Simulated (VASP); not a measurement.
# SnPb2 (Fm-3m) in VASP: notebook

SnPb2 is run at these levels: r2SCAN; tasks: single point, relaxation of cell and atoms.

Program: VASP 6.6.1. These are calculated values, not measurements. Logs are shortened: lines on timing, memory, paths and dates and some standing lists are left out, and cuts for length are marked.

## Step 1: The cell of the first run

It takes space group Fm-3m (No. 225, cubic). The conventional cell has a = 7.438 Å, b = 7.438 Å, c = 7.438 Å, α = 90.00°, β = 90.00°, γ = 90.00°. Within 4.2 Å of Pb (site symmetry -43m) lie 4 Sn at 3.22 Å and 6 Pb at 3.72 Å. Sn (site symmetry m-3m) has 8 Pb at 3.22 Å within 4.2 Å.

## Step 2: Single point, r2SCAN

Input file POSCAR:

```
SnPb2
1.0
    0.0000000000      3.7191233682      3.7191233682
    3.7191233682      0.0000000000      3.7191233682
    3.7191233682      3.7191233682      0.0000000000
Pb Sn
2 1
Direct
    0.7500000000      0.7500000000      0.7500000000
    0.2500000000      0.2500000000      0.2500000000
    0.0000000000      0.0000000000      0.0000000000
```

Input file INCAR.step1:

```
ALGO     = Normal         # electronic algorithm
EDIFF    = 1E-4           # SCF threshold, eV
ENCUT    = 520            # plane-wave cutoff, eV
GGA      = PE             # functional
ISMEAR   = 0              # smearing method
LASPH    = True           # aspherical terms in the spheres
LCHARG   = False          # write CHGCAR
LREAL    = False          # projectors in reciprocal space
LWAVE    = True           # write WAVECAR
NBANDS   = 28             # bands
NELM     = 100            # most SCF steps
PREC     = Accurate       # precision mode
SIGMA    = 0.1            # smearing width, eV
```

Input file INCAR.step2:

```
ALGO     = Normal         # electronic algorithm
EDIFF    = 1E-6           # SCF threshold, eV
ENCUT    = 520            # plane-wave cutoff, eV
ISIF     = 2              # what is computed and relaxed
ISMEAR   = 0              # smearing method
ISTART   = 1            
LASPH    = True           # aspherical terms in the spheres
LCHARG   = False          # write CHGCAR
LMIXTAU  = True         
LREAL    = False          # projectors in reciprocal space
LWAVE    = False          # write WAVECAR
METAGGA  = R2SCAN         # meta-GGA
NBANDS   = 28             # bands
NELM     = 100            # most SCF steps
PREC     = Accurate       # precision mode
SIGMA    = 0.1            # smearing width, eV
```

Input file KPOINTS:

```
k-points
0
Gamma
  6 6 6
```

Potentials or basis: VASP PAW PBE potentials, release 64 (Pb_d, Sn_d).

Run with:

```sh
$ cat potpaw_PBE.64/Pb_d/POTCAR potpaw_PBE.64/Sn_d/POTCAR > POTCAR
$ cp INCAR.step1 INCAR
$ mpirun -np 1 vasp_std > vasp.out
$ cp INCAR.step2 INCAR
$ mpirun -np 1 vasp_std > vasp.out
```

OUTCAR:

```text
EDIFF = 1E-6
   ENCUT = 520
   ISIF = 2
   ISMEAR = 0
   ISTART = 1
   LASPH = True
   LREAL = False
   METAGGA = R2SCAN
   NELM = 100
   PREC = Accurate

 ion  position               nearest neighbor table
   1  0.750  0.750  0.750-   3 3.22   3 3.22   3 3.22   3 3.22   2 3.72   2 3.72   2 3.72   2 3.72
                             2 3.72   2 3.72
   2  0.250  0.250  0.250-   3 3.22   3 3.22   3 3.22   3 3.22   1 3.72   1 3.72   1 3.72   1 3.72
                             1 3.72   1 3.72
   3  0.000  0.000  0.000-   1 3.22   1 3.22   1 3.22   1 3.22   2 3.22   2 3.22   2 3.22   2 3.22

  LATTYP: Found a face centered cubic cell.
 ALAT       =     7.4382467364

  Lattice vectors:

 A1 = (   0.0000000000,   3.7191233682,   3.7191233682)
 A2 = (   3.7191233682,   0.0000000000,   3.7191233682)
 A3 = (   3.7191233682,   3.7191233682,   0.0000000000)

Analysis of symmetry for initial positions (statically):
=====================================================================
 Subroutine PRICEL returns:
 Original cell was already a primitive cell.

 Routine SETGRP: Setting up the symmetry group for a
 face centered cubic supercell.

 Subroutine GETGRP returns: Found 48 space group operations
 (whereof 48 operations were pure point group operations)
 out of a pool of 48 trial point group operations.

The static configuration has the point symmetry O_h .

Analysis of symmetry for dynamics (positions and initial velocities):
=====================================================================
 Subroutine PRICEL returns:
 Original cell was already a primitive cell.

 Routine SETGRP: Setting up the symmetry group for a
 face centered cubic supercell.

 Subroutine GETGRP returns: Found 48 space group operations
 (whereof 48 operations were pure point group operations)
 out of a pool of 48 trial point group operations.

The dynamic configuration has the point symmetry O_h .

 Subroutine INISYM returns: Found 48 space group operations
 (whereof 48 operations are pure point group operations),
 and found     1 'primitive' translations

----------------------------------------------------------------------------------------

                                     Primitive cell

  volume of cell :     102.8849

  direct lattice vectors                    reciprocal lattice vectors
[... 76 lines left out ...]
   LSORBIT =      F    spin-orbit coupling
   LASPH  =      T    aspherical Exc in radial PAW
   ENCUT  =  520.0 eV  38.22 Ry    6.18 a.u.   9.78  9.78  9.78*2*pi/ulx,y,z
   NELM   =    100;   NELMIN=  2; NELMDL=  0     # of ELM steps
   EDIFF  = 0.1E-05   stopping-criterion for ELM
   LREAL  =      F    real-space projection
   EDIFFG = 0.1E-04   stopping-criterion for IOM
   NSW    =      0    number of steps for IOM
   IBRION =     -1    ionic relax: 0-MD 1-quasi-New 2-CG
   NFREE  =      0    steps in history (QN), initial steepest desc. (CG)
   ISIF   =      2    stress and relaxation
   ISYM   =      2    0-nonsym 1-usesym 2-fastsym
   POTIM  = 0.5000    time-step for ionic-motion
   TEBEG  =    0.0;   TEEND  =   0.0 temperature during run
   PSTRESS=    0.0 pullay stress
   NELECT =      42.0000    total number of electrons
   NUPDOWN=      -1.0000    fix difference up-down
   EMIN   =  10.00;   EMAX   =-10.00  energy-range for DOS
   EFERMI =   0.00;   METHOD = LEGACY
   ISMEAR =     0;   SIGMA  =   0.10  broadening in eV -4-tet -1-fermi 0-gaus
   EFERMI_NEDOS =   21; number of points for ismear=-14 and -15
   IALGO  =     38    algorithm
   IMIX   =      4    mixing-type and parameters
     AMIX     =   0.40;   BMIX     =  1.00
     AMIX_MAG =   1.60;   BMIX_MAG =  1.00
  volume/ion in A,a.u.               =      34.29       231.43
  Fermi-wavevector in a.u.,A,eV,Ry     =   1.214434  2.294948 20.066560  1.474851
  Thomas-Fermi vector in A             =   2.349854
   LORBIT       =      0    0 simple, 1 ext, 2 COOP (PROOUT), +10 PAW based schemes
   METAGGA = R2SCAN    functional components
   LHFCALC =     F    Hartree Fock is set to
   AEXX    =    0.0000 exact exchange contribution
   IVDW    =     0    specifies the selected vdW correction
   LEPSILON=     F    determine dielectric tensor
   LRPA    =     F    only Hartree local field effects (RPA)
 non-spin polarized calculation
 Gauss-broadening in eV      SIGMA  =   0.10
  energy-cutoff  :      520.00
  volume of cell :      102.88
 maximum number of plane-waves:      2790
   NGX = 19   NGY = 19   NGZ = 19

 number of electron      42.0000008 magnetization

 Free energy of the ion-electron system (eV)
  ---------------------------------------------------
  ext. energy  EPLUGINS =         0.00000000
  ---------------------------------------------------
  free energy    TOTEN  =      -136.97998666 eV

  energy without entropy =     -136.96252366  energy(sigma->0) =     -136.97125516

 E-fermi :   5.8489     XC(G=0):  -9.9914

 val. band max:        5.8441716652   @ k =   0.1667   0.1667   0.0000
 cond. band min:       5.8540179613   @ k =  -0.3333   0.3333   0.0000
 fundamental gap:      0.0098462961
 Fermi energy:         5.8488640885

 k-point     1 :       0.0000    0.0000    0.0000
  band No.  band energies     occupation
      1     -16.1827      2.00000
      2     -16.1827      2.00000
      3     -16.1827      2.00000
      4     -16.1575      2.00000
      5     -16.1575      2.00000
      6     -11.9393      2.00000
[... 485 lines left out ...]
     27      11.1079      0.00000
     28      13.3139      0.00000

------------------------ aborting loop because EDIFF is reached ----------------------------------------

  FORCE on cell =-STRESS in cart. coord.  units (eV):
  Direction    XX          YY          ZZ          XY          YZ          ZX
  --------------------------------------------------------------------------------------
  -------------------------------------------------------------------------------------
  Total        0.1297353      0.1297353      0.1297353     -0.0000000     -0.0000000      0.0000000
  in kB        2.0203059      2.0203059      2.0203059     -0.0000000     -0.0000000      0.0000000
  external PRESSURE =       2.0203059 kB  Pullay stress =       0.0000000 kB

 VOLUME and BASIS-vectors are now :
 -----------------------------------------------------------------------------
  energy-cutoff  :      520.00
  volume of cell :      102.88
      direct lattice vectors                 reciprocal lattice vectors
     0.000000000  3.719123368  3.719123368    -0.134440284  0.134440284  0.134440284
     3.719123368  0.000000000  3.719123368     0.134440284 -0.134440284  0.134440284
     3.719123368  3.719123368  0.000000000     0.134440284  0.134440284 -0.134440284

 POSITION                                       TOTAL-FORCE (eV/Angst)
 -----------------------------------------------------------------------------------
      5.57869      5.57869      5.57869         0.000000      0.000000      0.000000
      1.85956      1.85956      1.85956        -0.000000     -0.000000      0.000000
      0.00000      0.00000      0.00000        -0.000000     -0.000000     -0.000000
 -----------------------------------------------------------------------------------
    total drift:                               -0.000000     -0.000000      0.000000

  FREE ENERGIE OF THE ION-ELECTRON SYSTEM (eV)
  ---------------------------------------------------
  free  energy   TOTEN  =      -136.9799866618 eV

  energy  without entropy=     -136.9625236598  energy(sigma->0) =     -136.97125516
```

OSZICAR.step1:

```text
N       E                     dE             d eps       ncg     rms          rms(c)
DAV:   1     0.460331754636E+03    0.46033E+03   -0.20765E+04   896   0.189E+03
DAV:   2     0.387215973904E+02   -0.42161E+03   -0.41562E+03   896   0.495E+02
DAV:   3    -0.863919417337E+01   -0.47361E+02   -0.46793E+02  1044   0.188E+02
DAV:   4    -0.106798413478E+02   -0.20406E+01   -0.20357E+01  1044   0.443E+01
DAV:   5    -0.107781571244E+02   -0.98316E-01   -0.98309E-01  1300   0.910E+00    0.189E+00
DAV:   6    -0.107107303399E+02    0.67427E-01   -0.11737E-01  1128   0.316E+00    0.961E-01
DAV:   7    -0.107011050883E+02    0.96253E-02   -0.52633E-02  1044   0.177E+00    0.338E-01
DAV:   8    -0.107013414357E+02   -0.23635E-03   -0.68954E-03  1104   0.918E-01    0.838E-02
DAV:   9    -0.107014477527E+02   -0.10632E-03   -0.78920E-04  1036   0.325E-01    0.298E-02
DAV:  10    -0.107014948157E+02   -0.47063E-04   -0.17150E-04   800   0.968E-02
   1 F= -.10701495E+02 E0= -.10694633E+02  d E =-.137242E-01
```

Run time: 2.7 min. Hardware: 1 thread of Intel Xeon Platinum 8259CL at 2.50GHz (Skylake/Cascade Lake), shared host; peak memory 0.28 GiB.

What came out:

| Property | Result |
| --- | --- |
| Free energy | -136.9800 eV |
| Pressure | 0.2 GPa |
| Band gap on the k mesh | zero (bands 21 and 22 overlap by 0.93 eV) |

Caveat: the PAW data sets were made with another functional, which shifts forces and pressure a little; spin-orbit coupling is left out, which moves the levels of the heavy elements.

## Step 3: Relaxation of cell and atoms, r2SCAN

This run uses another cell than the first one, of 27.35 Å³/atom.

Input file POSCAR:

```
SnPb2
1.0
    0.0000000000      3.4488007930      3.4488007930
    3.4488007930      0.0000000000      3.4488007930
    3.4488007930      3.4488007930      0.0000000000
Pb Sn
2 1
Direct
    0.7500000000      0.7500000000      0.7500000000
    0.2500000000      0.2500000000      0.2500000000
    0.0000000000      0.0000000000      0.0000000000
```

Input file INCAR.step1:

```
SYSTEM = SnPb2
  ALGO = Normal
  EDIFF = 1E-4
  ENCUT = 600
  GGA = PE
  ISMEAR = 0
  LASPH = .TRUE.
  LCHARG = .FALSE.
  LREAL = .FALSE.
  LWAVE = .TRUE.
  NELM = 100
  PREC = Accurate
  SIGMA = 0.1
```

Input file INCAR.step2:

```
SYSTEM = SnPb2
  ALGO = Normal
  EDIFF = 1E-6
  EDIFFG = -0.05
  ENCUT = 600
  IBRION = 2
  ISIF = 3
  ISMEAR = 0
  ISTART = 1
  LASPH = .TRUE.
  LCHARG = .FALSE.
  LMIXTAU = .TRUE.
  LREAL = .FALSE.
  LWAVE = .FALSE.
  METAGGA = R2SCAN
  NELM = 100
  NSW = 80
  PREC = Accurate
  SIGMA = 0.1
```

Input file KPOINTS:

```
k-points
0
G
  6 6 6
  0 0 0
```

Potentials or basis: VASP PAW PBE potentials, release 64 (Pb_d, Sn_d).

Run with:

```sh
$ cat potpaw_PBE.64/Pb_d/POTCAR potpaw_PBE.64/Sn_d/POTCAR > POTCAR
$ cp INCAR.step1 INCAR
$ mpirun -np 1 vasp_std > vasp.out
$ cp INCAR.step2 INCAR
$ mpirun -np 1 vasp_std > vasp.out
```

OUTCAR:

```text
SYSTEM = SnPb2
   EDIFF = 1E-6
   EDIFFG = -0.05
   ENCUT = 600
   IBRION = 2
   ISIF = 3
   ISMEAR = 0
   ISTART = 1
   LASPH = .TRUE.
   LREAL = .FALSE.
   METAGGA = R2SCAN
   NELM = 100
   NSW = 80
   PREC = Accurate

 ion  position               nearest neighbor table
   1  0.750  0.750  0.750-   3 2.99   3 2.99   3 2.99   3 2.99   2 3.45   2 3.45   2 3.45   2 3.45
                             2 3.45   2 3.45
   2  0.250  0.250  0.250-   3 2.99   3 2.99   3 2.99   3 2.99   1 3.45   1 3.45   1 3.45   1 3.45
                             1 3.45   1 3.45
   3  0.000  0.000  0.000-   1 2.99   1 2.99   1 2.99   1 2.99   2 2.99   2 2.99   2 2.99   2 2.99

  LATTYP: Found a face centered cubic cell.
 ALAT       =     6.8976015860

  Lattice vectors:

 A1 = (   0.0000000000,   3.4488007930,   3.4488007930)
 A2 = (   3.4488007930,   0.0000000000,   3.4488007930)
 A3 = (   3.4488007930,   3.4488007930,   0.0000000000)

Analysis of symmetry for initial positions (statically):
=====================================================================
 Subroutine PRICEL returns:
 Original cell was already a primitive cell.

 Routine SETGRP: Setting up the symmetry group for a
 face centered cubic supercell.

 Subroutine GETGRP returns: Found 48 space group operations
 (whereof 48 operations were pure point group operations)
 out of a pool of 48 trial point group operations.

The static configuration has the point symmetry O_h .

Analysis of symmetry for dynamics (positions and initial velocities):
=====================================================================
 Subroutine PRICEL returns:
 Original cell was already a primitive cell.

 Routine SETGRP: Setting up the symmetry group for a
 face centered cubic supercell.

 Subroutine GETGRP returns: Found 48 space group operations
 (whereof 48 operations were pure point group operations)
 out of a pool of 48 trial point group operations.

The dynamic configuration has the point symmetry O_h .

 Subroutine INISYM returns: Found 48 space group operations
 (whereof 48 operations are pure point group operations),
[... 79 lines left out ...]
 SYSTEM =  SnPb2
   PREC   = accura    normal or accurate (medium, high low for compatibility)
   ISTART =      1    job   : 0-new  1-cont  2-samecut
   ICHARG =      0    charge: 1-file 2-atom 10-const
   ISPIN  =      1    spin polarized calculation?
   LNONCOLLINEAR =      F non collinear calculations
   LSORBIT =      F    spin-orbit coupling
   LASPH  =      T    aspherical Exc in radial PAW
   ENCUT  =  600.0 eV  44.10 Ry    6.64 a.u.   9.74  9.74  9.74*2*pi/ulx,y,z
   NELM   =    100;   NELMIN=  2; NELMDL=  0     # of ELM steps
   EDIFF  = 0.1E-05   stopping-criterion for ELM
   LREAL  =      F    real-space projection
   EDIFFG = -.5E-01   stopping-criterion for IOM
   NSW    =     80    number of steps for IOM
   IBRION =      2    ionic relax: 0-MD 1-quasi-New 2-CG
   NFREE  =      1    steps in history (QN), initial steepest desc. (CG)
   ISIF   =      3    stress and relaxation
   ISYM   =      2    0-nonsym 1-usesym 2-fastsym
   POTIM  = 0.5000    time-step for ionic-motion
   TEBEG  =    0.0;   TEEND  =   0.0 temperature during run
   PSTRESS=    0.0 pullay stress
   NELECT =      42.0000    total number of electrons
   NUPDOWN=      -1.0000    fix difference up-down
   EMIN   =  10.00;   EMAX   =-10.00  energy-range for DOS
   EFERMI =   0.00;   METHOD = LEGACY
   ISMEAR =     0;   SIGMA  =   0.10  broadening in eV -4-tet -1-fermi 0-gaus
   EFERMI_NEDOS =   21; number of points for ismear=-14 and -15
   IALGO  =     38    algorithm
   IMIX   =      4    mixing-type and parameters
     AMIX     =   0.40;   BMIX     =  1.00
     AMIX_MAG =   1.60;   BMIX_MAG =  1.00
  volume/ion in A,a.u.               =      27.35       184.55
  Fermi-wavevector in a.u.,A,eV,Ry     =   1.309624  2.474830 23.335542  1.715114
  Thomas-Fermi vector in A             =   2.440210
   LORBIT       =      0    0 simple, 1 ext, 2 COOP (PROOUT), +10 PAW based schemes
   METAGGA = R2SCAN    functional components
   LHFCALC =     F    Hartree Fock is set to
   AEXX    =    0.0000 exact exchange contribution
   IVDW    =     0    specifies the selected vdW correction
   LEPSILON=     F    determine dielectric tensor
   LRPA    =     F    only Hartree local field effects (RPA)
 conjugate gradient relaxation of ions
 non-spin polarized calculation
 Gauss-broadening in eV      SIGMA  =   0.10
  energy-cutoff  :      600.00
  volume of cell :       82.04
 maximum number of plane-waves:      2764
   NGX = 19   NGY = 19   NGZ = 19

--------------------------------------- Ionic step        1  -------------------------------------------

 number of electron      42.0000001 magnetization

 Free energy of the ion-electron system (eV)
  ---------------------------------------------------
  ext. energy  EPLUGINS =         0.00000000
  ---------------------------------------------------
  free energy    TOTEN  =      -136.15781123 eV

  energy without entropy =     -136.14628809  energy(sigma->0) =     -136.15204966

 E-fermi :   8.3515     XC(G=0): -11.1687

 val. band max:        8.2303855333   @ k =   0.1667   0.0000   0.0000
 cond. band min:       8.3534364835   @ k =   0.3333   0.0000   0.0000
 fundamental gap:      0.1230509501
 Fermi energy:         8.3514735346
[... 974 lines left out ...]
--------------------------------------- Ionic step        3  -------------------------------------------

 number of electron      42.0000008 magnetization

 Free energy of the ion-electron system (eV)
  ---------------------------------------------------
  ext. energy  EPLUGINS =         0.00000000
  ---------------------------------------------------
  free energy    TOTEN  =      -136.97339572 eV

  energy without entropy =     -136.95593044  energy(sigma->0) =     -136.96466308

 E-fermi :   5.8341     XC(G=0):  -9.9836

 val. band max:        5.8272972086   @ k =   0.1667   0.1667   0.0000
 cond. band min:       5.8367276981   @ k =  -0.3333   0.3333   0.0000
 fundamental gap:      0.0094304895
 Fermi energy:         5.8340717420
[... 476 lines left out ...]
  FREE ENERGIE OF THE ION-ELECTRON SYSTEM (eV)
  ---------------------------------------------------
  free  energy   TOTEN  =      -136.9733957222 eV

  energy  without entropy=     -136.9559304412  energy(sigma->0) =     -136.96466308

 reached required accuracy - stopping structural energy minimisation
```

Run time: 8.2 min. Hardware: 1 thread of Intel Xeon Platinum 8259CL at 2.50GHz (Skylake/Cascade Lake), shared host; peak memory 0.28 GiB.

What came out:

| Quantity | Value |
| --- | --- |
| Free energy | -136.9734 eV |
| Relaxed volume | 34.35 Å³/atom |
| Relaxed cell | a = 5.262 Å, b = 5.262 Å, c = 5.262 Å, α = 60.00°, β = 60.00°, γ = 60.00° |
| Space group after relaxing (to 0.1 Å) | Fm-3m (No. 225) |
| Energy gained by relaxing | 271.9 meV/atom |
| Ionic steps | 3 |
| Pressure after relaxing | 0.2 GPa |
| Band gap on the k mesh | zero (bands 21 and 22 overlap by 0.93 eV) |

The path:
```csv
step,energy change (eV),largest force (eV/Å),pressure (GPa),volume (Å³)
1,0.0000,0.0000,15.46,82.04
2,-0.6367,0.0000,-3.61,117.53
3,-0.8156,0.0000,0.15,103.04
```

Final structure:
```yaml
crystal:
  lattice:
    - [0.00000, 3.72098, 3.72098]
    - [3.72098, 0.00000, 3.72098]
    - [3.72098, 3.72098, 0.00000]
  atoms:
    - { symbol: Pb, position: [0.75000, 0.75000, 0.75000] }
    - { symbol: Pb, position: [0.25000, 0.25000, 0.25000] }
    - { symbol: Sn, position: [0.00000, 0.00000, 0.00000] }
```

Caveat: the volume moved by over 15 % at a fixed basis, so the end points are rough; the PAW data sets were made with another functional, which shifts forces and pressure a little; spin-orbit coupling is left out, which moves the levels of the heavy elements.
